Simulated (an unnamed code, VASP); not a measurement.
# Cross-check of CuF2 (CuF2 monolayer) between VASP and the unnamed code, part 3 of 3

Wanted: the spread between two codes on one cell, functional and k mesh. The cell is taken from a series of runs on this material, whose earlier steps may have relaxed, scaled, displaced or heated it; both programs get it as it stands.

VASP 6.6.1 and the unnamed code.

So far: Set-up; the unnamed code: single point, LDA, DFT+U, pair 1; VASP: single point, LDA, DFT+U, pair 1; Comparison.

## Step 5: unnamed code: single point, LDA, DFT+U, pair 2

Level of this step: the unnamed code beside VASP: Kohn-Sham DFT, plane waves, LDA, DFT+U (unnamed code).

With cell and atoms fixed, the geometry can't cause a difference; cores, projectors, grids and the points listed under the comparison can.

The cell is taken from a series of runs on this material, whose earlier steps may have relaxed, scaled, displaced or heated it; both programs get it as it stands.

input.yaml reads:

```yaml
crystal:
  lattice:
    - [3.732798, 3.732798, 0.0]
    - [0.0, 11.198394, 0.0]
    - [0.0, 0.0, 15.0]
  atoms:
    - { symbol: Cu, position: [0.0, 0.0, 0.5], spin: 1.0 }
    - { symbol: Cu, position: [0.0, 0.333333333, 0.5], spin: 1.0 }
    - { symbol: Cu, position: [0.0, 0.666666667, 0.5], spin: 1.0 }
    - { symbol: F, position: [0.5, 0.833333333, 0.5] }
    - { symbol: F, position: [0.5, 0.166666667, 0.5] }
    - { symbol: F, position: [0.5, 0.5, 0.5] }
    - { symbol: F, position: [0.0, 0.166666667, 0.5] }
    - { symbol: F, position: [0.0, 0.5, 0.5] }
    - { symbol: F, position: [0.0, 0.833333333, 0.5] }
magnetization:
  spin_polarized: true
kpoints:
  mp_grid: { grid: [9, 6, 1] }
hamiltonian:
  xc: lda
  hubbard:
    sites:
      - { species: Cu, l: d, u_eff: 9.0 }
      - { site: 0, l: d, u_eff: 9.0, starting_ns: [{ spin: up, occupation_matrix: cu1_major }, { spin: down, occupation_matrix: cu1_minor }] }
      - { site: 1, l: d, u_eff: 9.0, starting_ns: [{ spin: up, occupation_matrix: cu1_major }, { spin: down, occupation_matrix: cu1_minor }] }
      - { site: 2, l: d, u_eff: 9.0, starting_ns: [{ spin: up, occupation_matrix: cu1_major }, { spin: down, occupation_matrix: cu1_minor }] }
    projectors: ortho-atomic
    occupation_matrices:
      cu1_major:
        matrix:
          - [0.988, 0.0, 0.0, 0.0, 0.0]
          - [0.0, 0.996, 0.0, 0.0, 0.0]
          - [0.0, 0.0, 0.996, 0.0, 0.0]
          - [0.0, 0.0, 0.0, 0.992, 0.0]
          - [0.0, 0.0, 0.0, 0.0, 0.995]
      cu1_minor:
        matrix:
          - [0.987, 0.0, 0.0, 0.0, 0.0]
          - [0.0, 0.997, 0.0, 0.0, 0.0]
          - [0.0, 0.0, 0.997, 0.0, 0.0]
          - [0.0, 0.0, 0.0, 0.207, 0.0]
          - [0.0, 0.0, 0.0, 0.0, 0.996]
scf:
  occupations: { method: fermi_dirac, width: 0.05 }
output:
  eigenvalues: true
```

On the command line:

```console
> dft run input.yaml --threads 4 --pin off --max-ram 8192MiB --backend cpu --events-out ev --progress --plain --runs-dir out
```

Numbers of over 12 decimals in the logs are rounded to 6 here.

Log:

```text
[...]
Crystal: 9 atoms, lattice volume = 627.020 Å³
Basis set: ecut = 420 eV, 12229 PW (Γ)
Bands: 62, of which v1, the nominal top of the filled ones, is band 50 counted from 1 (49 counted from 0)
Symmetry: 24 space group operations
[...]
k-points: 20 of 54
[...]
Starting moments: Σ|m| = 3 μB on 3 of 9 sites
[...]
k-point 1 ↑: bands = [... 46 lower, -6.8691, -6.8164, -6.2807, -6.2694, -5.7625, -0.7801, 1.3187, 1.3235, ... 8 higher]
  k-point 2 ↑: bands = [... 46 lower, -6.8504, -6.7383, -6.4618, -6.1287, -5.4941, -0.4564, 0.6308, 1.4597, ... 8 higher]
  k-point 19 ↓: bands = [... 46 lower, -6.5115, -6.5115, -2.9077, -2.9077, -2.8641, 0.7196, 1.9634, 1.9830, ... 8 higher]
Occupation matrices written to <dir>
[key lines of the parts left out:]
SCF converged after 15 iterations
Magnetization: 3.0000 μB (51.0000 up, 48.0000 down)
Free energy (F): -24419.712202 eV
Fermi energy:    -4.657306 eV
```

The job ended after 36 s (4 threads of Arm Neoverse V2, shared host; peak memory 2 GiB).

## Step 6: VASP: single point, LDA, DFT+U, pair 2

The same cell, functional (in two slightly different forms), mesh and smearing now go to VASP, with its own data sets.

INCAR reads:

```
SYSTEM = CuF2
PREC = Accurate
ENCUT = 520
EDIFF = 1E-06
NELM = 200
ISMEAR = -1
SIGMA = 0.05
LREAL = .FALSE.
ALGO = Normal
GGA = PW92
NBANDS = 53
ISPIN = 2
MAGMOM = 0.81 0.81 0.81 0.08 0.08 0.08 0.08 0.08 0.08
LDAU = .TRUE.
LDAUTYPE = 2
LDAUL = 2 -1
LDAUU = 9 0
LDAUJ = 0 0
LDAUPRINT = 1
LASPH = .TRUE.
LMAXMIX = 4
LORBIT = 11
LWAVE = .FALSE.
LCHARG = .FALSE.
ISIF = 2
GGA_COMPAT = .FALSE.
KPAR = 2
```

POSCAR reads:

```
CuF2
1.0
    3.7327980000      3.7327980000      0.0000000000
    0.0000000000     11.1983940000      0.0000000000
    0.0000000000      0.0000000000     15.0000000000
Cu F
3 6
Direct
    0.0000000000      0.0000000000      0.5000000000
    0.0000000000      0.3333333333      0.5000000000
    0.0000000000      0.6666666667      0.5000000000
    0.5000000000      0.8333333333      0.5000000000
    0.5000000000      0.1666666667      0.5000000000
    0.5000000000      0.5000000000      0.5000000000
    0.0000000000      0.1666666667      0.5000000000
    0.0000000000      0.5000000000      0.5000000000
    0.0000000000      0.8333333333      0.5000000000
```

KPOINTS reads:

```
Automatic mesh
0
Gamma
9 6 1
0 0 0
```

PAW data sets: Cu and F (LDA family, release 64).

On the command line:

```console
> mpirun -np 2 vasp_std
```

Log:

```text
[banner, memory and clock lines left out]
running    2 mpi-ranks, on    1 nodes
[...]
[... a notice as in an earlier step ...]

 LDA part: xc-table for (Slater(with rela. corr.)+PW92), standard interpolation
 POSCAR, INCAR and KPOINTS ok, starting setup
[...]
entering main loop
       N       E                     dE             d eps       ncg     rms          rms(c)
DAV:   1     0.828654675174E+03    0.82865E+03   -0.28797E+04  4240   0.116E+03
DAV:   2     0.133924615224E+03   -0.69473E+03   -0.64010E+03  5462   0.305E+02
DAV:   3    -0.274221412326E+02   -0.16135E+03   -0.15845E+03  5358   0.176E+02
DAV:   4    -0.360269566282E+02   -0.86048E+01   -0.85850E+01  5534   0.568E+01
[...]
DAV:  25    -0.341605326931E+02   -0.13190E-05   -0.84211E-08  3337   0.272E-03    0.444E-04
DAV:  26    -0.341605341745E+02   -0.14815E-05   -0.74971E-08  3000   0.179E-03    0.282E-04
DAV:  27    -0.341605344841E+02   -0.30954E-06   -0.24116E-08  3184   0.151E-03
   1 F= -.34160534E+02 E0= -.34160534E+02  d E =-.207528E-10  mag=     3.0000
```

From OUTCAR (step 6):

```text
  Total       -8.5470461     -8.5470461     -0.2463539      0.0008607      0.0000000      0.0000000
  in kB      -21.8396230    -21.8396230     -0.6294897      0.0021992      0.0000000      0.0000000
  external PRESSURE =     -14.7695786 kB  Pullay stress =       0.0000000 kB

 POSITION                                       TOTAL-FORCE (eV/Angst)
 -----------------------------------------------------------------------------------
      0.00000      0.00000      7.50000         0.000000      0.000000     -0.000000
      0.00000      3.73280      7.50000         0.000000      0.000000     -0.000000
      0.00000      7.46560      7.50000         0.000000      0.000000     -0.000000
      1.86640     11.19839      7.50000         0.000000      0.000000      0.000000
      1.86640      3.73280      7.50000        -0.000000     -0.000000      0.000000
      1.86640      7.46560      7.50000         0.000000      0.000000      0.000000
      0.00000      1.86640      7.50000         0.000000      0.000000     -0.000000
      0.00000      5.59920      7.50000         0.000000      0.000000     -0.000000
      0.00000      9.33199      7.50000         0.000000      0.000000     -0.000000
 -----------------------------------------------------------------------------------
    total drift:                               -0.000000      0.000000      0.000000

  FREE ENERGIE OF THE ION-ELECTRON SYSTEM (eV)
  ---------------------------------------------------
  free  energy   TOTEN  =       -34.1605344841 eV

  energy  without entropy=      -34.1605344841  energy(sigma->0) =      -34.16053448

 magnetization (x)
# of ion       s       p       d       tot
------------------------------------------
    1        0.008   0.009   0.870   0.887
    2        0.008   0.009   0.870   0.887
    3        0.008   0.009   0.870   0.887
    4        0.005   0.054   0.000   0.059
    5        0.005   0.054   0.000   0.059
    6        0.005   0.054   0.000   0.059
    7        0.005   0.054   0.000   0.059
    8        0.005   0.054   0.000   0.059
    9        0.005   0.054   0.000   0.059
--------------------------------------------------
tot          0.052   0.352   2.611   3.015

[... 1 part as in an earlier step ...]

[... 2 further parts left out ...]
[key lines of the parts left out:]
E-fermi :  -5.3569
```

## Step 7: Comparison

What differs besides the data sets and the points named for the pairs above, as far as they apply: the data sets hold 99 valence electrons in the unnamed code (on its default PAW (the set named soft_2) files) and 75 in VASP. Total energies have different zeros and are not compared.

Both answers:

| quantity | unnamed code | VASP | difference |
| --- | --- | --- | --- |
| total moment (μB) | 3.00 | 3.00 | 0.00 |
| moment on Cu1 (μB) | 0.81 | 0.89 | -0.08 |
| moment on Cu2 (μB) | 0.81 | 0.89 | -0.08 |
| moment on Cu3 (μB) | 0.81 | 0.89 | -0.08 |
| moment on F4 (μB) | 0.08 | 0.06 | +0.02 |
| moment on F5 (μB) | 0.08 | 0.06 | +0.02 |
| moment on F6 (μB) | 0.08 | 0.06 | +0.02 |
| moment on F7 (μB) | 0.08 | 0.06 | +0.02 |
| moment on F8 (μB) | 0.08 | 0.06 | +0.02 |

Where the cell holds vacuum, a pressure given here is an average over it and none of the material.

## Step 8: What came out

```json
{
  "difference in gap on the k mesh (single point, LDA, DFT+U, pair 1)": "-0.77 eV",
  "difference in total moment (single point, LDA, DFT+U, pair 2)": "0 μB"
}
```

The difference in gap on the k mesh is -0.77 eV (single point, LDA, DFT+U, pair 1). The data sets hold unlike numbers of valence electrons (99 in the unnamed code and 75 in VASP), so part of the differences may come from the potentials. What causes the difference of the single point, LDA, DFT+U, pair 1 pair stays open here. Pairs 1 and 2 hold one cell, so they aren't independent. How closely two codes agree says nothing of how well the functional describes the real material.

[Lines on the potential files, build, host, timing and source positions are cut from VASP's logs without a mark.]

[Logs are printed without paths, hosts, clocks, repeated set-up lines and the standing remarks that a program may print on its own settings, such as how far it seeks lower states.]

[Hosts, paths, dates, database ids (printed as entryN), source tags and the programs' standing remarks are cut or masked in the printed files.]

[VASP runs that did not converge can be left out without a line of their own.]
